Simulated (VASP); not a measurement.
A run of VASP 6.6.1:

File INCAR:

```
SYSTEM = WS2
  PREC = Accurate
  ENCUT = 600
  EDIFF = 1E-7
  ISMEAR = 0
  SIGMA = 0.02
  LREAL = .FALSE.
  LASPH = .TRUE.
  NELM = 80
  ALGO = Normal
  ISIF = 3
  LWAVE = .FALSE.
  LCHARG = .FALSE.
  GGA = PS
  IBRION = 2
  NSW = 90
  EDIFFG = -0.005
```

File KPOINTS:

```
regular mesh
0
G
  9 9 1
  0 0 0
```

POSCAR

```
WS2
1.0
    3.1831225500      0.0000000000      0.0000000000
   -1.5915612800      2.7566650000      0.0000000000
    0.0000000000      0.0000000000     35.1805582100
W S
4 8
Direct
    0.6666666700      0.3333333300      0.4076833900
    0.6666666700      0.3333333300      0.7766000000
    0.3333333300      0.6666666700      0.2234000000
    0.3333333300      0.6666666700      0.5923166100
    0.6666666700      0.3333333300      0.1788503600
    0.6666666700      0.3333333300      0.5479763100
    0.3333333300      0.6666666700      0.3633789300
    0.3333333300      0.6666666700      0.7322581600
    0.6666666700      0.3333333300      0.2677418400
    0.6666666700      0.3333333300      0.6366210700
    0.3333333300      0.6666666700      0.4520236900
    0.3333333300      0.6666666700      0.8211496400
```

Potentials or basis: VASP PAW PBE potentials, release 64 (W_sv, S).

The run is started by

```sh
$ cat potpaw_PBE.64/W_sv/POTCAR potpaw_PBE.64/S/POTCAR > POTCAR
$ mpirun -np 1 vasp_std > vasp.out
```

Hardware: 1 thread of AMD EPYC 9R45 96-Core Processor (Zen 5) (shared host).

Task: How long does it take, and how much memory?

Result: Wall time 110 min on 1 thread of AMD EPYC 9R45 96-Core Processor (Zen 5) (shared host), peak memory 0.65 GiB. Counts: scf iterations 436, k points 12, ion steps 29.
